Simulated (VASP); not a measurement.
# ScIn3 (Pm-3m) in VASP: further runs

ScIn3 is run at these levels: PBEsol; tasks: single point.

Program: VASP 6.6.1. These are calculated values, not measurements. Logs are shortened: lines on timing, memory, paths and dates and some standing lists are left out, and cuts for length are marked.

## 1. The cell of the first run

It takes space group Pm-3m (No. 221, cubic). The conventional cell has a = 4.369 Å, b = 4.369 Å, c = 4.369 Å, α = 90.00°, β = 90.00°, γ = 90.00°. Within 4.1 Å of Sc (site symmetry m-3m) lie 12 In at 3.09 Å. In (site symmetry 4/mmm) has 4 Sc at 3.09 Å and 8 In at 3.09 Å within 4.1 Å.

## 2. Single point, PBEsol

INCAR

```
ALGO     = Normal         # electronic algorithm
EDIFF    = 1E-6           # SCF threshold, eV
ENCUT    = 520            # plane-wave cutoff, eV
GGA      = PS             # functional
ISIF     = 2              # what is computed and relaxed
ISMEAR   = -1             # smearing method
LASPH    = True           # aspherical terms in the spheres
LCHARG   = False          # write CHGCAR
LREAL    = False          # projectors in reciprocal space
LWAVE    = False          # write WAVECAR
NBANDS   = 33             # bands
NELM     = 80             # most SCF steps
PREC     = Accurate       # precision mode
SIGMA    = 0.1            # smearing width, eV
```

KPOINTS

```
k-points
0
Gamma
  5 5 5
```

POSCAR

```
ScIn3
1.0
    4.3689540449      0.0000000000      0.0000000000
    0.0000000000      4.3689540449      0.0000000000
    0.0000000000      0.0000000000      4.3689540449
Sc In
1 3
Direct
    0.0000000000      0.0000000000      0.0000000000
    0.0000000000      0.5000000000      0.5000000000
    0.5000000000      0.0000000000      0.5000000000
    0.5000000000      0.5000000000      0.0000000000
```

Potentials or basis: VASP PAW PBE potentials, release 64 (Sc_sv, In_d).

The run is started by

```console
cat potpaw_PBE.64/Sc_sv/POTCAR potpaw_PBE.64/In_d/POTCAR > POTCAR
mpirun -np 1 vasp_std > vasp.out
```

OUTCAR:

```text
EDIFF = 1E-6
   ENCUT = 520
   GGA = PS
   ISIF = 2
   ISMEAR = -1
   LASPH = True
   LREAL = False
   NELM = 80
   PREC = Accurate

 ion  position               nearest neighbor table
   1  0.000  0.000  0.000-   2 3.09   3 3.09   4 3.09   2 3.09   3 3.09   2 3.09   4 3.09   2 3.09
                             3 3.09   4 3.09   3 3.09   4 3.09
   2  0.000  0.500  0.500-   1 3.09   3 3.09   4 3.09   1 3.09   4 3.09   1 3.09   3 3.09   1 3.09
                             3 3.09   4 3.09   4 3.09   3 3.09
   3  0.500  0.000  0.500-   1 3.09   2 3.09   4 3.09   1 3.09   4 3.09   2 3.09   4 3.09   4 3.09
                             1 3.09   2 3.09   1 3.09   2 3.09
   4  0.500  0.500  0.000-   1 3.09   2 3.09   3 3.09   2 3.09   3 3.09   1 3.09   3 3.09   3 3.09
                             1 3.09   2 3.09   2 3.09   1 3.09

  LATTYP: Found a simple cubic cell.
 ALAT       =     4.3689540449

  Lattice vectors:

 A1 = (   4.3689540449,   0.0000000000,   0.0000000000)
 A2 = (   0.0000000000,   4.3689540449,   0.0000000000)
 A3 = (   0.0000000000,   0.0000000000,   4.3689540449)

Analysis of symmetry for initial positions (statically):
=====================================================================
 Subroutine PRICEL returns:
 Original cell was already a primitive cell.

 Routine SETGRP: Setting up the symmetry group for a
 simple cubic supercell.

 Subroutine GETGRP returns: Found 48 space group operations
 (whereof 48 operations were pure point group operations)
 out of a pool of 48 trial point group operations.

The static configuration has the point symmetry O_h .

Analysis of symmetry for dynamics (positions and initial velocities):
=====================================================================
 Subroutine PRICEL returns:
 Original cell was already a primitive cell.

 Routine SETGRP: Setting up the symmetry group for a
 simple cubic supercell.

 Subroutine GETGRP returns: Found 48 space group operations
 (whereof 48 operations were pure point group operations)
 out of a pool of 48 trial point group operations.

The dynamic configuration has the point symmetry O_h .

 Subroutine INISYM returns: Found 48 space group operations
 (whereof 48 operations are pure point group operations),
 and found     1 'primitive' translations

----------------------------------------------------------------------------------------

                                     Primitive cell

  volume of cell :      83.3935

  direct lattice vectors                    reciprocal lattice vectors
     4.368954045  0.000000000  0.000000000     0.228887736  0.000000000  0.000000000
     0.000000000  4.368954045  0.000000000     0.000000000  0.228887736  0.000000000
     0.000000000  0.000000000  4.368954045     0.000000000  0.000000000  0.228887736

  length of vectors
     4.368954045  4.368954045  4.368954045     0.228887736  0.228887736  0.228887736

  position of ions in fractional coordinates (direct lattice)
     0.000000000  0.000000000  0.000000000
     0.000000000  0.500000000  0.500000000
     0.500000000  0.000000000  0.500000000
     0.500000000  0.500000000  0.000000000

  ion indices of the primitive-cell ions
   primitive index   ion index
                 1           1
                 2           2
                 3           3
                 4           4

----------------------------------------------------------------------------------------

 KPOINTS: k-points

Automatic generation of k-mesh.
 Grid dimensions read from file:
 generate k-points for:    5    5    5

 Generating k-lattice:

  Cartesian coordinates                     Fractional coordinates (reciprocal lattice)
     0.045777547  0.000000000  0.000000000     0.200000000  0.000000000  0.000000000
     0.000000000  0.045777547  0.000000000     0.000000000  0.200000000  0.000000000
     0.000000000  0.000000000  0.045777547     0.000000000  0.000000000  0.200000000

  Length of vectors
     0.045777547  0.045777547  0.045777547

  Shift w.r.t. Gamma in fractional coordinates (k-lattice)
     0.000000000  0.000000000  0.000000000

 Subroutine IBZKPT returns following result:
 ===========================================

 Found     10 irreducible k-points:

 Following reciprocal coordinates:
            Coordinates               Weight
  0.000000  0.000000  0.000000      1.000000
  0.200000  0.000000  0.000000      6.000000
  0.400000  0.000000  0.000000      6.000000
  0.200000  0.200000  0.000000     12.000000
  0.400000  0.200000  0.000000     24.000000
  0.400000  0.400000  0.000000     12.000000
  0.200000  0.200000  0.200000      8.000000
  0.400000  0.200000  0.200000     24.000000
  0.400000  0.400000  0.200000     24.000000
  0.400000  0.400000  0.400000      8.000000
   k-points           NKPTS =     10   k-points in BZ     NKDIM =     10   number of bands    NBANDS=     33
   number of dos      NEDOS =    301   number of ions     NIONS =      4
   total plane-waves  NPLWV =  32768
   dimension x,y,z NGX =    32 NGY =   32 NGZ =   32
   dimension x,y,z NGXF=    64 NGYF=   64 NGZF=   64
   ions per type =               1   3
   NGX,Y,Z   is equivalent  to a cutoff of  12.18, 12.18, 12.18 a.u.
   NGXF,Y,Z  is equivalent  to a cutoff of  24.35, 24.35, 24.35 a.u.
 SYSTEM =  unknown system
   PREC   = accura    normal or accurate (medium, high low for compatibility)
   ISTART =      0    job   : 0-new  1-cont  2-samecut
   ICHARG =      2    charge: 1-file 2-atom 10-const
   ISPIN  =      1    spin polarized calculation?
   LNONCOLLINEAR =      F non collinear calculations
   LSORBIT =      F    spin-orbit coupling
   LASPH  =      T    aspherical Exc in radial PAW
   ENCUT  =  520.0 eV  38.22 Ry    6.18 a.u.   8.12  8.12  8.12*2*pi/ulx,y,z
   NELM   =     80;   NELMIN=  2; NELMDL= -5     # of ELM steps
   EDIFF  = 0.1E-05   stopping-criterion for ELM
   LREAL  =      F    real-space projection
   EDIFFG = 0.1E-04   stopping-criterion for IOM
   NSW    =      0    number of steps for IOM
   IBRION =     -1    ionic relax: 0-MD 1-quasi-New 2-CG
   NFREE  =      0    steps in history (QN), initial steepest desc. (CG)
   ISIF   =      2    stress and relaxation
   ISYM   =      2    0-nonsym 1-usesym 2-fastsym
   POTIM  = 0.5000    time-step for ionic-motion
   TEBEG  =    0.0;   TEEND  =   0.0 temperature during run
   PSTRESS=    0.0 pullay stress
   NELECT =      50.0000    total number of electrons
   NUPDOWN=      -1.0000    fix difference up-down
   EMIN   =  10.00;   EMAX   =-10.00  energy-range for DOS
   EFERMI =   0.00;   METHOD = LEGACY
   ISMEAR =    -1;   SIGMA  =   0.10  broadening in eV -4-tet -1-fermi 0-gaus
   EFERMI_NEDOS =   21; number of points for ismear=-14 and -15
   IALGO  =     38    algorithm
   IMIX   =      4    mixing-type and parameters
     AMIX     =   0.40;   BMIX     =  1.00
     AMIX_MAG =   1.60;   BMIX_MAG =  1.00
  volume/ion in A,a.u.               =      20.85       140.69
  Fermi-wavevector in a.u.,A,eV,Ry     =   1.380450  2.608672 25.927837  1.905642
  Thomas-Fermi vector in A             =   2.505326
   LORBIT       =      0    0 simple, 1 ext, 2 COOP (PROOUT), +10 PAW based schemes
   GGA     = PS    functional components
   LHFCALC =     F    Hartree Fock is set to
   AEXX    =    0.0000 exact exchange contribution
   IVDW    =     0    specifies the selected vdW correction
   LEPSILON=     F    determine dielectric tensor
   LRPA    =     F    only Hartree local field effects (RPA)
 non-spin polarized calculation
  energy-cutoff  :      520.00
  volume of cell :       83.39
 maximum number of plane-waves:      2264
   NGX = 17   NGY = 17   NGZ = 17

 number of electron      49.9999968 magnetization

 Free energy of the ion-electron system (eV)
  ---------------------------------------------------
  ext. energy  EPLUGINS =         0.00000000
  ---------------------------------------------------
  free energy    TOTEN  =       -17.01470128 eV

  energy without entropy =      -16.96385761  energy(sigma->0) =      -16.98927945

 E-fermi :   8.9253     XC(G=0): -11.3246

 val. band max:        8.7936522134   @ k =   0.4000   0.0000   0.0000
 cond. band min:       9.0594088349   @ k =   0.2000   0.2000   0.0000
 fundamental gap:      0.2657566215
 Fermi energy:         8.9253004234

 k-point     1 :       0.0000    0.0000    0.0000
  band No.  band energies     occupation
      1     -40.5435      2.00000
      2     -19.3078      2.00000
      3     -19.3078      2.00000
      4     -19.3078      2.00000
      5      -6.2274      2.00000
      6      -6.1975      2.00000
[... 25 lines left out ...]
     32      13.5956      0.00000
     33      13.5956      0.00000

 k-point     2 :       0.2000    0.0000    0.0000
  band No.  band energies     occupation
      1     -40.5434      2.00000
      2     -19.3134      2.00000
      3     -19.3081      2.00000
      4     -19.3081      2.00000
      5      -6.1807      2.00000
      6      -6.1656      2.00000
[... 25 lines left out ...]
     32      13.5936      0.00000
     33      13.5937      0.00000

 k-point     3 :       0.4000    0.0000    0.0000
  band No.  band energies     occupation
      1     -40.5431      2.00000
      2     -19.3224      2.00000
      3     -19.3085      2.00000
      4     -19.3085      2.00000
      5      -6.1507      2.00000
      6      -6.0346      2.00000
[... 25 lines left out ...]
     32      12.4825      0.00000
     33      12.7454      0.00000

 k-point     4 :       0.2000    0.2000    0.0000
  band No.  band energies     occupation
      1     -40.5432      2.00000
      2     -19.3140      2.00000
      3     -19.3124      2.00000
      4     -19.3083      2.00000
      5      -6.1325      2.00000
      6      -6.1298      2.00000
[... 169 lines left out ...]
     32      13.4308      0.00000
     33      14.1796      0.00000

 k-point     9 :       0.4000    0.4000    0.2000
  band No.  band energies     occupation
      1     -40.5426      2.00000
      2     -19.3196      2.00000
      3     -19.3189      2.00000
      4     -19.3123      2.00000
      5      -6.0322      2.00000
      6      -5.9604      2.00000
[... 25 lines left out ...]
     32      13.3199      0.00000
     33      14.5071      0.00000

 k-point    10 :       0.4000    0.4000    0.4000
  band No.  band energies     occupation
      1     -40.5424      2.00000
      2     -19.3183      2.00000
      3     -19.3174      2.00000
      4     -19.3174      2.00000
      5      -6.0517      2.00000
      6      -5.9944      2.00000
[... 25 lines left out ...]
     32      12.3024      0.00000
     33      17.5055      0.00000

------------------------ aborting loop because EDIFF is reached ----------------------------------------

  FORCE on cell =-STRESS in cart. coord.  units (eV):
  Direction    XX          YY          ZZ          XY          YZ          ZX
  --------------------------------------------------------------------------------------
  -------------------------------------------------------------------------------------
  Total        2.1892926      2.1892926      2.1892926      0.0000000     -0.0000000      0.0000000
  in kB       42.0612299     42.0612299     42.0612299      0.0000000     -0.0000000      0.0000000
  external PRESSURE =      42.0612299 kB  Pullay stress =       0.0000000 kB

 VOLUME and BASIS-vectors are now :
 -----------------------------------------------------------------------------
  energy-cutoff  :      520.00
  volume of cell :       83.39
      direct lattice vectors                 reciprocal lattice vectors
     4.368954045  0.000000000  0.000000000     0.228887736  0.000000000  0.000000000
     0.000000000  4.368954045  0.000000000     0.000000000  0.228887736  0.000000000
     0.000000000  0.000000000  4.368954045     0.000000000  0.000000000  0.228887736

 POSITION                                       TOTAL-FORCE (eV/Angst)
 -----------------------------------------------------------------------------------
      0.00000      0.00000      0.00000         0.000000      0.000000      0.000000
      0.00000      2.18448      2.18448         0.000000      0.000000      0.000000
      2.18448      0.00000      2.18448         0.000000      0.000000      0.000000
      2.18448      2.18448      0.00000         0.000000      0.000000      0.000000
 -----------------------------------------------------------------------------------
    total drift:                                0.000000     -0.000000     -0.000000

  FREE ENERGIE OF THE ION-ELECTRON SYSTEM (eV)
  ---------------------------------------------------
  free  energy   TOTEN  =       -17.0147012828 eV

  energy  without entropy=      -16.9638576147  energy(sigma->0) =      -16.98927945
```

Wall time 20 s (1 thread of Intel Xeon Platinum 8259CL at 2.50GHz (Skylake/Cascade Lake), shared host); peak memory 0.18 GiB.

What came out:

* Free energy: -17.0147 eV
* Pressure: 4.2 GPa
* Band gap on the k mesh: zero (bands 25 and 26 overlap by 2.39 eV)

Levels at points of the mesh, in eV from the Fermi level:
```csv
k point,band 23,band 24,band 25,band 26,band 27,band 28
"(0.00, 0.00, 0.00)",-2.11,-2.11,-2.11,1.46,1.46,1.46
```

Caveat: the cell stands under pressure; the PAW data sets were made with another functional, which shifts forces and pressure a little; spin-orbit coupling is left out, which moves the levels of the heavy elements.

## 3. Single point, PBEsol

This run uses another cell than the first one, of 21.29 Å³/atom.

INCAR

```
ALGO = Normal
EDIFF = 1E-7
ENCUT = 520
GGA = PS
ISIF = 2
ISMEAR = -1
LASPH = True
LCHARG = True
LELF = True
LREAL = False
LVHAR = True
LWAVE = False
NBANDS = 33
NELM = 100
PREC = Accurate
SIGMA = 0.1
```

KPOINTS is that of step 2.

POSCAR

```
ScIn3
1.0
    4.3997223406      0.0000000000      0.0000000000
    0.0000000000      4.3997223406      0.0000000000
    0.0000000000      0.0000000000      4.3997223406
Sc In
1 3
Direct
    0.0000000000      0.0000000000      0.0000000000
    0.0000000000      0.5000000000      0.5000000000
    0.5000000000      0.0000000000      0.5000000000
    0.5000000000      0.5000000000      0.0000000000
```

Potentials or basis: VASP PAW PBE potentials, release 64 (Sc_sv, In_d).

The run is started by

```console
cat potpaw_PBE.64/Sc_sv/POTCAR potpaw_PBE.64/In_d/POTCAR > POTCAR
mpirun -np 1 vasp_std > vasp.out
```

Wall time 32 s (1 thread of Intel Xeon Platinum 8259CL at 2.50GHz (Skylake/Cascade Lake), shared host); peak memory 0.21 GiB.

The run converged. Its results:

```
Free energy            : -17.0526 eV
Pressure               : 2.5 GPa
Band gap on the k mesh : zero (bands 25 and 26 overlap by 2.31 eV)
```

Levels at points of the mesh, in eV from the Fermi level:
```csv
k point,band 21,band 22,band 23,band 24,band 25,band 26,band 27,band 28,band 29,band 30
"(0.00, 0.00, 0.00)",-2.55,-2.55,-2.04,-2.04,-2.04,1.45,1.45,1.45,2.61,3.11
```

Caveat: the PAW data sets were made with another functional, which shifts forces and pressure a little; spin-orbit coupling is left out, which moves the levels of the heavy elements.

## 4. Single point, PBEsol

This run uses another cell than the first one, of 21.74 Å³/atom.

INCAR

```
SYSTEM = ScIn3
ALGO = Normal ; EDIFF = 1E-6
ENCUT = 520 ; GGA = PS
ISIF = 2 ; ISMEAR = -1
LASPH = .True. ; LCHARG = .False.
LREAL = .False. ; LWAVE = .False.
NBANDS = 33 ; NELM = 80
PREC = Accurate ; SIGMA = 0.1
```

KPOINTS

```
k-points
0
Gamma
  5 5 5
  0 0 0
```

POSCAR

```
ScIn3
1.0
    4.4300662122      0.0000000000      0.0000000000
    0.0000000000      4.4300662122      0.0000000000
    0.0000000000      0.0000000000      4.4300662122
Sc In
1 3
Direct
    0.0000000000      0.0000000000      0.0000000000
    0.0000000000      0.5000000000      0.5000000000
    0.5000000000      0.0000000000      0.5000000000
    0.5000000000      0.5000000000      0.0000000000
```

The run is started by

```console
cat potpaw_PBE.64/Sc_sv/POTCAR potpaw_PBE.64/In_d/POTCAR > POTCAR
mpirun -np 1 vasp_std > vasp.out
```

Run time: 26 s. Hardware: 1 thread of Intel Xeon Platinum 8259CL at 2.50GHz (Skylake/Cascade Lake), shared host; peak memory 0.21 GiB.

It converged, with:

```
Free energy            : -17.0724 eV
Pressure               : 1.0 GPa
Band gap on the k mesh : zero (bands 25 and 26 overlap by 2.24 eV)
```

Levels at points of the mesh, in eV from the Fermi level:
```tsv
k point	band 21	band 22	band 23	band 24	band 25	band 26	band 27	band 28	band 29	band 30
(0.00, 0.00, 0.00)	-2.53	-2.53	-1.97	-1.97	-1.97	1.43	1.43	1.43	2.57	3.01
```

Caveat: the PAW data sets were made with another functional, which shifts forces and pressure a little; spin-orbit coupling is left out, which moves the levels of the heavy elements.

## 5. Summary

| cell | gap on the mesh (eV) | pressure (GPa) |
| --- | --- | --- |
| a = 4.369 Å, 4 atoms | none | 4.2 |
| a = 4.400 Å, 4 atoms | none | 2.5 |
| a = 4.430 Å, 4 atoms | none | 1.0 |

Alike in all rows: task single point; level PBEsol; potentials or basis VASP PAW PBE potentials, release 64 (Sc_sv, In_d); no spin polarisation; k mesh 5 × 5 × 5; cutoff (eV) 520; smearing fermi-dirac 0.1 eV.

Caveats: the PAW data sets were made with another functional, which shifts forces and pressure a little; spin-orbit coupling is left out, which moves the levels of the heavy elements; the cell stands under pressure (at least some runs).

Total energies depend on the potentials used, so only differences within one code and one set of settings carry meaning.
